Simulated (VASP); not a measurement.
# YS (I4/mmm) in VASP: a series of runs

The runs below take YS through single point, with r2SCAN.

All numbers are computed with VASP 6.6.1; they aren't measurements. Logs are shortened: lines on timing, memory, paths and dates and some standing lists are left out, and cuts for length are marked.

## (1) The cell of the first run

The structure is tetragonal, space group I4/mmm (No. 139). The conventional cell has a = 3.997 Å, b = 3.997 Å, c = 5.487 Å, α = 90.00°, β = 90.00°, γ = 90.00°. Within 3.6 Å of Y (site symmetry 4/mmm) lie 6 S at 2.74 to 2.83 Å. Within 3.6 Å of S (site symmetry 4/mmm) lie 6 Y at 2.74 to 2.83 Å.

## (2) Single point, r2SCAN (strain +0.030 along x and y, +0.000 along z)

File POSCAR:

```
YS
1.0
    0.0000000000      2.8259595000      2.7436500000
    2.8259595000      0.0000000000      2.7436500000
    2.8259595000      2.8259595000      0.0000000000
Y S
1 1
Direct
    0.5000000000      0.5000000000      0.5000000000
    0.0000000000      0.0000000000      0.0000000000
```

File INCAR.step1:

```
SYSTEM = YS
ALGO = Normal
EDIFF = 1E-4
ENCUT = 520
GGA = PE
ISMEAR = 0
LASPH = .True.
LCHARG = .False.
LREAL = .False.
LWAVE = .True.
NBANDS = 16
NELM = 80
PREC = Accurate
SIGMA = 0.15
```

File INCAR.step2:

```
SYSTEM = YS
ALGO = Normal
EDIFF = 1E-7
ENCUT = 520
ISIF = 2
ISMEAR = 0
ISTART = 1
LASPH = .True.
LCHARG = .False.
LMIXTAU = .True.
LREAL = .False.
LWAVE = .False.
METAGGA = R2SCAN
NBANDS = 16
NELM = 80
PREC = Accurate
SIGMA = 0.15
```

File KPOINTS:

```
k-points
0
Gamma
  16 16 16
  0 0 0
```

Potentials or basis: VASP PAW PBE potentials, release 64 (Y_sv, S).

Command:

```console
> cat potpaw_PBE.64/Y_sv/POTCAR potpaw_PBE.64/S/POTCAR > POTCAR
> cp INCAR.step1 INCAR
> mpirun -np 1 vasp_std > vasp.out
> cp INCAR.step2 INCAR
> mpirun -np 1 vasp_std > vasp.out
```

OUTCAR:

```text
SYSTEM = YS
   EDIFF = 1E-7
   ENCUT = 520
   ISIF = 2
   ISMEAR = 0
   ISTART = 1
   LASPH = .True.
   LREAL = .False.
   METAGGA = R2SCAN
   NELM = 80
   PREC = Accurate

 ion  position               nearest neighbor table
   1  0.500  0.500  0.500-   2 2.74   2 2.74   2 2.83   2 2.83   2 2.83   2 2.83
   2  0.000  0.000  0.000-   1 2.74   1 2.74   1 2.83   1 2.83   1 2.83   1 2.83

  LATTYP: Found a body centered tetragonal cell.
 ALAT       =     3.9965102516
 C/A-ratio  =     1.3730228761

  Lattice vectors:

 A1 = (   0.0000000000,  -2.8259595000,  -2.7436500000)
 A2 = (   0.0000000000,   2.8259595000,  -2.7436500000)
 A3 = (   2.8259595000,   0.0000000000,   2.7436500000)

Analysis of symmetry for initial positions (statically):
=====================================================================
 Subroutine PRICEL returns:
 Original cell was already a primitive cell.

 Routine SETGRP: Setting up the symmetry group for a
 body centered tetragonal supercell.

 Subroutine GETGRP returns: Found 16 space group operations
 (whereof 16 operations were pure point group operations)
 out of a pool of 16 trial point group operations.

The static configuration has the point symmetry D_4h.

Analysis of symmetry for dynamics (positions and initial velocities):
=====================================================================
 Subroutine PRICEL returns:
 Original cell was already a primitive cell.

 Routine SETGRP: Setting up the symmetry group for a
 body centered tetragonal supercell.

 Subroutine GETGRP returns: Found 16 space group operations
 (whereof 16 operations were pure point group operations)
 out of a pool of 16 trial point group operations.

The dynamic configuration has the point symmetry D_4h.

 Subroutine INISYM returns: Found 16 space group operations
 (whereof 16 operations are pure point group operations),
 and found     1 'primitive' translations

----------------------------------------------------------------------------------------

                                     Primitive cell

  volume of cell :      43.8218

  direct lattice vectors                    reciprocal lattice vectors
     0.000000000  2.825959500  2.743650000    -0.176931057  0.176931057  0.182238988
     2.825959500  0.000000000  2.743650000     0.176931057 -0.176931057  0.182238988
     2.825959500  2.825959500  0.000000000     0.176931057  0.176931057 -0.182238988

  length of vectors
     3.938738684  3.938738684  3.996510252     0.309548456  0.309548456  0.309548456

  position of ions in fractional coordinates (direct lattice)
     0.500000000  0.500000000  0.500000000
     0.000000000  0.000000000  0.000000000

  ion indices of the primitive-cell ions
   primitive index   ion index
                 1           1
                 2           2

----------------------------------------------------------------------------------------

 KPOINTS: k-points

Automatic generation of k-mesh.
 Grid dimensions read from file:
 generate k-points for:   16   16   16

 Generating k-lattice:

  Cartesian coordinates                     Fractional coordinates (reciprocal lattice)
    -0.011058191  0.011058191  0.011389937     0.062500000  0.000000000  0.000000000
     0.011058191 -0.011058191  0.011389937     0.000000000  0.062500000  0.000000000
     0.011058191  0.011058191 -0.011389937    -0.000000000 -0.000000000  0.062500000

  Length of vectors
     0.019346778  0.019346778  0.019346778

  Shift w.r.t. Gamma in fractional coordinates (k-lattice)
     0.000000000  0.000000000  0.000000000

 Subroutine IBZKPT returns following result:
 ===========================================

 Found    349 irreducible k-points:

 Following reciprocal coordinates:
            Coordinates               Weight
  0.000000  0.000000  0.000000      1.000000
  0.062500  0.000000  0.000000      8.000000
  0.125000  0.000000  0.000000      8.000000
  0.187500  0.000000  0.000000      8.000000
  0.250000  0.000000  0.000000      8.000000
  0.312500  0.000000  0.000000      8.000000
[... 16 lines left out ...]
 -0.125000  0.062500  0.000000      8.000000
 -0.062500  0.062500  0.000000      4.000000
 [... further k-points ...]
   k-points           NKPTS =    349   k-points in BZ     NKDIM =    349   number of bands    NBANDS=     16
   number of dos      NEDOS =    301   number of ions     NIONS =      2
   total plane-waves  NPLWV =  27000
   dimension x,y,z NGX =    30 NGY =   30 NGZ =   30
   dimension x,y,z NGXF=    60 NGYF=   60 NGZF=   60
   ions per type =               1   1
   NGX,Y,Z   is equivalent  to a cutoff of  12.66, 12.66, 12.48 a.u.
   NGXF,Y,Z  is equivalent  to a cutoff of  25.32, 25.32, 24.96 a.u.
 SYSTEM =  YS
   PREC   = accura    normal or accurate (medium, high low for compatibility)
   ISTART =      1    job   : 0-new  1-cont  2-samecut
   ICHARG =      0    charge: 1-file 2-atom 10-const
   ISPIN  =      1    spin polarized calculation?
   LNONCOLLINEAR =      F non collinear calculations
   LSORBIT =      F    spin-orbit coupling
   LASPH  =      T    aspherical Exc in radial PAW
   ENCUT  =  520.0 eV  38.22 Ry    6.18 a.u.   7.32  7.32  7.43*2*pi/ulx,y,z
   NELM   =     80;   NELMIN=  2; NELMDL=  0     # of ELM steps
   EDIFF  = 0.1E-06   stopping-criterion for ELM
   LREAL  =      F    real-space projection
   EDIFFG = 0.1E-05   stopping-criterion for IOM
   NSW    =      0    number of steps for IOM
   IBRION =     -1    ionic relax: 0-MD 1-quasi-New 2-CG
   NFREE  =      0    steps in history (QN), initial steepest desc. (CG)
   ISIF   =      2    stress and relaxation
   ISYM   =      2    0-nonsym 1-usesym 2-fastsym
   POTIM  = 0.5000    time-step for ionic-motion
   TEBEG  =    0.0;   TEEND  =   0.0 temperature during run
   PSTRESS=    0.0 pullay stress
   NELECT =      17.0000    total number of electrons
   NUPDOWN=      -1.0000    fix difference up-down
   EMIN   =  10.00;   EMAX   =-10.00  energy-range for DOS
   EFERMI =   0.00;   METHOD = LEGACY
   ISMEAR =     0;   SIGMA  =   0.15  broadening in eV -4-tet -1-fermi 0-gaus
   EFERMI_NEDOS =   21; number of points for ismear=-14 and -15
   IALGO  =     38    algorithm
   IMIX   =      4    mixing-type and parameters
     AMIX     =   0.40;   BMIX     =  1.00
     AMIX_MAG =   1.60;   BMIX_MAG =  1.00
  volume/ion in A,a.u.               =      21.91       147.86
  Fermi-wavevector in a.u.,A,eV,Ry     =   1.193972  2.256281 19.396058  1.425570
  Thomas-Fermi vector in A             =   2.329974
   LORBIT       =      0    0 simple, 1 ext, 2 COOP (PROOUT), +10 PAW based schemes
   METAGGA = R2SCAN    functional components
   LHFCALC =     F    Hartree Fock is set to
   AEXX    =    0.0000 exact exchange contribution
   IVDW    =     0    specifies the selected vdW correction
   LEPSILON=     F    determine dielectric tensor
   LRPA    =     F    only Hartree local field effects (RPA)
 non-spin polarized calculation
 Gauss-broadening in eV      SIGMA  =   0.15
  energy-cutoff  :      520.00
  volume of cell :       43.82
 maximum number of plane-waves:      1219
 NGX is ok and might be reduce to    30
   NGX = 15   NGY = 15   NGZ = 15

 number of electron      16.9999999 magnetization

 Free energy of the ion-electron system (eV)
  ---------------------------------------------------
  ext. energy  EPLUGINS =         0.00000000
  ---------------------------------------------------
  free energy    TOTEN  =       -32.80749296 eV

  energy without entropy =      -32.79770437  energy(sigma->0) =      -32.80259866

 E-fermi :   6.7183     XC(G=0): -10.7673

 val. band max:        6.7162111069   @ k =   0.3750   0.0000   0.1250
 cond. band min:       6.7220386691   @ k =  -0.1875   0.3125   0.1250
 fundamental gap:      0.0058275622
 Fermi energy:         6.7183218163

 k-point     1 :       0.0000    0.0000    0.0000
  band No.  band energies     occupation
      1     -38.6299      2.00000
      2     -17.9066      2.00000
      3     -17.9066      2.00000
      4     -17.9012      2.00000
      5      -9.2136      2.00000
      6       2.7211      2.00000
[... 8 lines left out ...]
     15      13.7736      0.00000
     16      18.5459      0.00000

 k-point     2 :       0.0625    0.0000    0.0000
  band No.  band energies     occupation
      1     -38.6290      2.00000
      2     -17.9193      2.00000
      3     -17.9079      2.00000
      4     -17.9035      2.00000
      5      -9.1742      2.00000
      6       2.5283      2.00000
[... 8 lines left out ...]
     15      13.9460      0.00000
     16      18.2866      0.00000

 k-point     3 :       0.1250    0.0000    0.0000
  band No.  band energies     occupation
      1     -38.6266      2.00000
      2     -17.9593      2.00000
      3     -17.9115      2.00000
      4     -17.9058      2.00000
      5      -9.0609      2.00000
      6       2.0152      2.00000
[... 8 lines left out ...]
     15      14.4033      0.00000
     16      17.5770      0.00000

 k-point     4 :       0.1875    0.0000    0.0000
  band No.  band energies     occupation
      1     -38.6229      2.00000
      2     -18.0184      2.00000
      3     -17.9168      2.00000
      4     -17.9087      2.00000
      5      -8.8878      2.00000
      6       1.3706      2.00000
[... 8 lines left out ...]
     15      14.8531      0.00000
     16      16.9544      0.00000

 k-point     5 :       0.2500    0.0000    0.0000
  band No.  band energies     occupation
      1     -38.6186      2.00000
      2     -18.0866      2.00000
      3     -17.9231      2.00000
      4     -17.9122      2.00000
      5      -8.6769      2.00000
      6       0.7211      2.00000
[... 8 lines left out ...]
     15      14.7222      0.00000
     16      16.1004      0.00000

 k-point     6 :       0.3125    0.0000    0.0000
  band No.  band energies     occupation
      1     -38.6142      2.00000
      2     -18.1532      2.00000
      3     -17.9293      2.00000
      4     -17.9156      2.00000
      5      -8.4573      2.00000
      6       0.1417      2.00000
[... 8 lines left out ...]
     15      14.4808      0.00000
     16      14.9870      0.00000

 k-point     7 :       0.3750    0.0000    0.0000
  band No.  band energies     occupation
      1     -38.6106      2.00000
      2     -18.2084      2.00000
      3     -17.9346      2.00000
      4     -17.9184      2.00000
      5      -8.2625      2.00000
      6      -0.3155      2.00000
[... 8 lines left out ...]
     15      13.9457      0.00000
     16      14.1447      0.00000

 k-point     8 :       0.4375    0.0000    0.0000
  band No.  band energies     occupation
      1     -38.6081      2.00000
      2     -18.2447      2.00000
      3     -17.9381      2.00000
      4     -17.9204      2.00000
      5      -8.1270      2.00000
      6      -0.6097      2.00000
[... 8 lines left out ...]
     15      13.0740      0.00000
     16      13.3888      0.00000

 k-point     9 :       0.5000    0.0000    0.0000
  band No.  band energies     occupation
      1     -38.6072      2.00000
      2     -18.2573      2.00000
      3     -17.9394      2.00000
      4     -17.9210      2.00000
      5      -8.0782      2.00000
      6      -0.7114      2.00000
[... 8 lines left out ...]
     15      12.7385      0.00000
     16      12.8800      0.00000
[... 172 lines left out ...]
 k-point    19 :      -0.3750    0.0625    0.0000
  band No.  band energies     occupation
      1     -38.6093      2.00000
      2     -18.2150      2.00000
      3     -17.9344      2.00000
      4     -17.9311      2.00000
      5      -8.2332      2.00000
      6      -0.3788      2.00000
[... 8 lines left out ...]
     15      13.7076      0.00000
     16      13.9154      0.00000

 k-point    20 :      -0.3125    0.0625    0.0000
  band No.  band energies     occupation
      1     -38.6126      2.00000
      2     -18.1659      2.00000
      3     -17.9298      2.00000
      4     -17.9280      2.00000
      5      -8.4067      2.00000
      6       0.0037      2.00000
[... 8 lines left out ...]
     15      14.2999      0.00000
     16      14.8341      0.00000

 k-point    21 :      -0.2500    0.0625    0.0000
  band No.  band energies     occupation
      1     -38.6167      2.00000
      2     -18.1039      2.00000
      3     -17.9268      2.00000
      4     -17.9211      2.00000
      5      -8.6125      2.00000
      6       0.5055      2.00000
[... 8 lines left out ...]
     15      14.5172      0.00000
     16      15.5518      0.00000

 k-point    22 :      -0.1875    0.0625    0.0000
  band No.  band energies     occupation
      1     -38.6211      2.00000
      2     -18.0381      2.00000
      3     -17.9223      2.00000
      4     -17.9148      2.00000
      5      -8.8181      2.00000
      6       1.0793      2.00000
[... 8 lines left out ...]
     15      14.9406      0.00000
     16      15.9941      0.00000

 k-point    23 :      -0.1250    0.0625    0.0000
  band No.  band energies     occupation
      1     -38.6249      2.00000
      2     -17.9792      2.00000
      3     -17.9166      2.00000
      4     -17.9101      2.00000
      5      -8.9945      2.00000
      6       1.6657      2.00000
[... 8 lines left out ...]
     15      14.6959      0.00000
     16      16.6755      0.00000

 k-point    24 :      -0.0625    0.0625    0.0000
  band No.  band energies     occupation
      1     -38.6277      2.00000
      2     -17.9378      2.00000
      3     -17.9093      2.00000
      4     -17.9076      2.00000
      5      -9.1184      2.00000
      6       2.1862      2.00000
[... 8 lines left out ...]
     15      14.2060      0.00000
     16      17.5910      0.00000

 [... further k-points ...]

------------------------ aborting loop because EDIFF is reached ----------------------------------------

  FORCE on cell =-STRESS in cart. coord.  units (eV):
  Direction    XX          YY          ZZ          XY          YZ          ZX
  --------------------------------------------------------------------------------------
  -------------------------------------------------------------------------------------
  Total       -1.4262923     -1.4262923      0.0965515      0.0000000     -0.0000000     -0.0000000
  in kB      -52.1469078    -52.1469078      3.5300365      0.0000000     -0.0000000     -0.0000000
  external PRESSURE =     -33.5879264 kB  Pullay stress =       0.0000000 kB

 VOLUME and BASIS-vectors are now :
 -----------------------------------------------------------------------------
  energy-cutoff  :      520.00
  volume of cell :       43.82
      direct lattice vectors                 reciprocal lattice vectors
     0.000000000  2.825959500  2.743650000    -0.176931057  0.176931057  0.182238988
     2.825959500  0.000000000  2.743650000     0.176931057 -0.176931057  0.182238988
     2.825959500  2.825959500  0.000000000     0.176931057  0.176931057 -0.182238988

 POSITION                                       TOTAL-FORCE (eV/Angst)
 -----------------------------------------------------------------------------------
      2.82596      2.82596      2.74365         0.000000      0.000000      0.000000
      0.00000      0.00000      0.00000         0.000000     -0.000000     -0.000000
 -----------------------------------------------------------------------------------
    total drift:                                0.000000     -0.000000      0.000000

  FREE ENERGIE OF THE ION-ELECTRON SYSTEM (eV)
  ---------------------------------------------------
  free  energy   TOTEN  =       -32.8074929557 eV

  energy  without entropy=      -32.7977043690  energy(sigma->0) =      -32.80259866
```

It took 9.9 min on 1 thread of Intel Xeon 6975P-C (Granite Rapids), shared host; peak memory 0.41 GiB.

What came out:

```yaml
Free_energy: -32.8075 eV
Pressure: -3.4 GPa
Band_gap_on_the_k_mesh: zero (an odd number of electrons rules out a gap without spin polarisation)
```

Caveat: the cell differs from its parent crystal (strain +0.030 along x and y, +0.000 along z); the stress differs along the axes, from -5 to 0 GPa; the PAW data sets were made with another functional, which shifts forces and pressure a little; an odd number of electrons without spin polarisation forces a metal; a magnetic or distorted state may lie lower.

[end of part 1 of 2]
